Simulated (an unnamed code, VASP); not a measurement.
# BaZnTeSe: VASP beside the unnamed code

Aim: how closely do two programs agree when they are given the same cell, functional and k mesh? The cell is invented: As first built, before any earlier steps moved the atoms: it takes the ZnCdTeSe structure with some of its atoms replaced by other elements, volume scaled by an estimate. It may not be a known or stable phase. The cell comes out of the VASP series on this material, whose earlier steps may have relaxed, scaled or displaced it; both programs get it as it stands.

Main program and level: unnamed code; plane waves, with VASP 6.6.1 beside it; band structure at HSE06.

**1. The structure**

It takes space group P3m1 (No. 156, trigonal). The conventional cell has a = 4.388 Å, b = 4.388 Å, c = 8.416 Å, α = 90.00°, β = 90.00°, γ = 120.00°. Ba has 3 Te at 3.19 Å and 1 Se at 3.20 Å nearest. Te has 1 Zn at 2.61 Å and 3 Ba at 3.19 Å nearest. Nearest to Se lie 3 Zn at 2.62 Å and 1 Ba at 3.20 Å. Zn has 1 Te at 2.61 Å and 3 Se at 2.62 Å nearest. As first built, before any earlier steps moved the atoms: sites of the ZnCdTeSe structure (space group 8) filled with other elements, volume scaled by an estimate. Farther neighbours and most contacts between anions are not listed.

**2. VASP: band structure, HSE06**

Levels along a path test the potential and the projectors away from the mesh points.

Lines of VASP's logs that name or quote its potential files are left out.

File INCAR:

```
SYSTEM = BaZnTeSe
PREC = Accurate
ENCUT = 400
EDIFF = 1E-06
NELM = 100
ISMEAR = 0
SIGMA = 0.05
LREAL = .FALSE.
ALGO = Normal
LHFCALC = .TRUE.
AEXX = 0.25
GGA = PE
HFSCREEN = 0.2
LASPH = .TRUE.
NBANDS = 23
PRECFOCK = Fast
LORBIT = 11
LWAVE = .FALSE.
LCHARG = .FALSE.
KPAR = 2
```

File POSCAR:

```
BaZnTeSe
1.0
    4.3879532634      0.0000000000      0.0000000000
   -2.1939766317      3.8000789976      0.0000000000
    0.0000000000      0.0000000000      8.4161277864
Ba Te Se Zn
1 1 1 1
Direct
    0.3333333330      0.6666666670      0.5361659259
    0.6666666670      0.3333333330      0.3050272947
    0.3333333330      0.6666666670      0.9161285621
    0.6666666670      0.3333333330      0.9946772173
```

File KPOINTS:

```
Automatic mesh
0
Gamma
4 4 2
0 0 0
```

File KPOINTS_OPT:

```
Line mode
6
Line-mode
Reciprocal
  0.00000000   0.00000000   0.00000000 GAMMA
  0.50000000   0.00000000   0.00000000 M

  0.50000000   0.00000000   0.00000000 M
  0.33333333   0.33333333   0.00000000 K

  0.33333333   0.33333333   0.00000000 K
  0.00000000   0.00000000   0.00000000 GAMMA

  0.00000000   0.00000000   0.00000000 GAMMA
  0.00000000   0.00000000   0.50000000 A

  0.00000000   0.00000000   0.50000000 A
  0.50000000   0.00000000   0.50000000 L

  0.50000000   0.00000000   0.50000000 L
  0.33333333   0.33333333   0.50000000 H

  0.33333333   0.33333333   0.50000000 H
  0.00000000   0.00000000   0.50000000 A

  0.50000000   0.00000000   0.50000000 L
  0.50000000   0.00000000   0.00000000 M

  0.33333333   0.33333333   0.00000000 K
  0.33333333   0.33333333   0.50000000 H
```

PAW data sets: Ba_sv, Te, Se and Zn (PBE family, release 64).

Command:

```console
mpirun -np 2 vasp_std
```

Numbers of over 12 decimals in the logs are rounded to 6 here.

Log:

```text
[banner, memory and clock lines left out]
running    2 mpi-ranks, on    1 nodes
 distrk:  each k-point on    1 cores,    2 groups
 distr:  one band on    1 cores,    1 groups

 POSCAR found type information on POSCAR BaTeSeZn
 POSCAR found :  4 types and       4 ions
 LDA part: xc-table for (Slater+PW92), standard interpolation
 found WAVECAR, reading the header
 POSCAR, INCAR and KPOINTS ok, starting setup
 FFT: planning ... GRIDC
 FFT: planning ... GRID_SOFT
 FFT: planning ... GRID
 reading WAVECAR
 the WAVECAR file was read successfully
 initial charge from wavefunction
 entering main loop
       N       E                     dE             d eps       ncg     rms          rms(c)
DAV:   1    -0.152757863489E+02   -0.15276E+02   -0.19777E+00   458   0.180E+01    0.989E+00
DAV:   2    -0.152662014452E+02    0.95849E-02   -0.23686E-01   461   0.672E+00    0.634E+00
DAV:   3    -0.152613742715E+02    0.48272E-02   -0.31054E-02   459   0.166E+00    0.390E+00
DAV:   4    -0.152603801717E+02    0.99410E-03   -0.45866E-03   496   0.492E-01    0.236E+00
DAV:   5    -0.152600935365E+02    0.28664E-03   -0.90496E-04   507   0.176E-01    0.143E+00
DAV:   6    -0.152599961764E+02    0.97360E-04   -0.17865E-04   445   0.827E-02    0.848E-01
DAV:   7    -0.152599616892E+02    0.34487E-04   -0.46222E-05   438   0.394E-02    0.495E-01
DAV:   8    -0.152599531749E+02    0.85142E-05   -0.20082E-05   459   0.251E-02    0.289E-01
DAV:   9    -0.152599523125E+02    0.86245E-06   -0.82098E-06   439   0.159E-02
   1 F= -.15259952E+02 E0= -.15259952E+02  d E =-.117397E-10
 Start KPOINTS_OPT (optional k-point list driver)
k-point batch [1-8\54]
       N       E                     dE             ncg
DAV:   1     0.181046390568E+03   -0.38499E+04      368
DAV:   2    -0.171422590636E+04   -0.18953E+04      424
DAV:   3    -0.194817576736E+04   -0.23395E+03      503
DAV:   4    -0.195890286256E+04   -0.10727E+02      565
DAV:   5    -0.195918334734E+04   -0.28048E+00      515
DAV:   6    -0.195918873781E+04   -0.53905E-02      503
DAV:   7    -0.195918889434E+04   -0.15653E-03      535
DAV:   8    -0.195918889672E+04   -0.23763E-05      328
DAV:   9    -0.195918889683E+04   -0.10817E-06      289
[...]
k-point batch [49-54\54]
       N       E                     dE             ncg
DAV:   1     0.168642101719E+04   -0.55509E+04      276
DAV:   2     0.264939135309E+03   -0.14215E+04      350
DAV:   3     0.105753284805E+03   -0.15919E+03      341
DAV:   4     0.100060314138E+03   -0.56930E+01      434
DAV:   5     0.999157393413E+02   -0.14457E+00      385
DAV:   6     0.999131214943E+02   -0.26178E-02      427
DAV:   7     0.999130672747E+02   -0.54220E-04      395
DAV:   8     0.999130664157E+02   -0.85905E-06      246
```

OUTCAR, selected parts (step 2):

```text
ion  position               nearest neighbor table
   1  0.333  0.667  0.536-   2 3.19   2 3.19   2 3.19   3 3.20
   2  0.667  0.333  0.305-   4 2.61   1 3.19   1 3.19   1 3.19
   3  0.333  0.667  0.916-   4 2.62   4 2.62   4 2.62   1 3.20
   4  0.667  0.333  0.995-   2 2.61   3 2.62   3 2.62   3 2.62

  LATTYP: Found a hexagonal cell.
 ALAT       =     4.3879532634
 C/A-ratio  =     1.9180076179

 Subroutine GETGRP returns: Found  6 space group operations
 (whereof  6 operations were pure point group operations)

The static configuration has the point symmetry C_3v.

 Found      8 irreducible k-points:

   k-points           NKPTS =      8   k-points in BZ     NKDIM =     32   number of bands    NBANDS=     23

   dimension x,y,z NGX =    30 NGY =   30 NGZ =   56
   dimension x,y,z NGXF=    60 NGYF=   60 NGZF=  112

   ENCUT  =  400.0 eV  29.40 Ry    5.42 a.u.   7.16  7.16 13.72*2*pi/ulx,y,z

   NELECT =      34.0000    total number of electrons

 k-points in reciprocal lattice and weights: Automatic mesh
   0.00000000  0.00000000  0.00000000       0.031
   0.25000000  0.00000000  0.00000000       0.188
   0.50000000  0.00000000  0.00000000       0.094
   0.25000000  0.25000000  0.00000000       0.188
   0.00000000  0.00000000  0.50000000       0.031
   0.25000000  0.00000000  0.50000000       0.188
   0.50000000  0.00000000  0.50000000       0.094
   0.25000000  0.25000000  0.50000000       0.188

  exchange ACFDT corr.  =         0.00000000  see jH, gK, PRB 81, 115126

 average (electrostatic) potential at core
       1 -34.1611       2 -86.8819       3 -51.8778       4 -29.6313

 E-fermi :   1.6388

 k-point     1 :       0.0000    0.0000    0.0000
  band No.  band energies     occupation
    ...
     13       0.2304      2.00000
     14       0.2304      2.00000
     15       0.3784      2.00000
     16       1.3426      2.00000
     17       1.3426      2.00000
     18       2.1472      0.00000
     19       5.2530      0.00000
     20       5.7978      0.00000
     21       5.7978      0.00000
     22       6.5390      0.00000
    ...

 k-point     2 :       0.2500    0.0000    0.0000
  band No.  band energies     occupation
    ...
     13      -1.1655      2.00000
     14      -0.2403      2.00000
     15       0.2354      2.00000
     16       0.4782      2.00000
     17       1.2494      2.00000
     18       3.7876      0.00000
     19       4.5668      0.00000
     20       5.3340      0.00000
     21       6.2907      0.00000
     22       6.9320      0.00000
    ...

 k-point     3 :       0.5000    0.0000    0.0000
  band No.  band energies     occupation
    ...
     13      -0.7723      2.00000
     14      -0.6356      2.00000
     15      -0.4892      2.00000
     16       0.2100      2.00000
     17       1.0974      2.00000
     18       3.6538      0.00000
     19       4.7862      0.00000
     20       5.0066      0.00000
     21       7.2695      0.00000
     22       7.6545      0.00000
    ...

  energy-cutoff  :      400.00
  volume of cell :      140.34
      direct lattice vectors                 reciprocal lattice vectors
     4.387953263  0.000000000  0.000000000     0.227896684  0.131576212  0.000000000
    -2.193976632  3.800078998  0.000000000     0.000000000  0.263152424  0.000000000
     0.000000000  0.000000000  8.416127786     0.000000000  0.000000000  0.118819489

 POSITION                                       TOTAL-FORCE (eV/Angst)
 -----------------------------------------------------------------------------------
     -0.00000      2.53339      4.51244         0.000000      0.000000     -0.082016
      2.19398      1.26669      2.56715        -0.000000      0.000000      0.114122
     -0.00000      2.53339      7.71026         0.000000      0.000000     -0.117592
      2.19398      1.26669      8.37133        -0.000000     -0.000000      0.085485
 -----------------------------------------------------------------------------------
    total drift:                                0.000001      0.000006      0.000832

  FREE ENERGIE OF THE ION-ELECTRON SYSTEM (eV)
  ---------------------------------------------------
  free  energy   TOTEN  =       -15.2599523125 eV

  energy  without entropy=      -15.2599523125  energy(sigma->0) =      -15.25995231

 total charge
# of ion       s       p       d       tot
------------------------------------------
    1        2.027   5.588   0.385   7.999
    2        1.310   2.312   0.012   3.634
    3        1.449   2.424   0.013   3.885
    4        0.462   0.331   9.808  10.602
--------------------------------------------------
tot          5.248  10.655  10.217  26.121

[... 3 further parts left out ...]
```

The k-mesh is coarse for exact exchange; levels may shift by about 0.1 eV on a finer one. Spin-orbit coupling is off here; with elements this heavy it splits and shifts levels by tenths of an eV or more. Harder data sets than Ba_sv exist (the GW ones), and pressures, volumes and forces can shift noticeably with them.

[end of part 1 of 2]

[Lines on the potential files, build, host, timing and source positions are cut from VASP's logs without a mark.]

[Logs are printed without paths, hosts, clocks, repeated set-up lines and the standing remarks that a program may print on its own settings, such as how far it seeks lower states.]

[Hosts, paths, dates, database ids (printed as entryN), source tags and the programs' standing remarks are cut or masked in the printed files.]
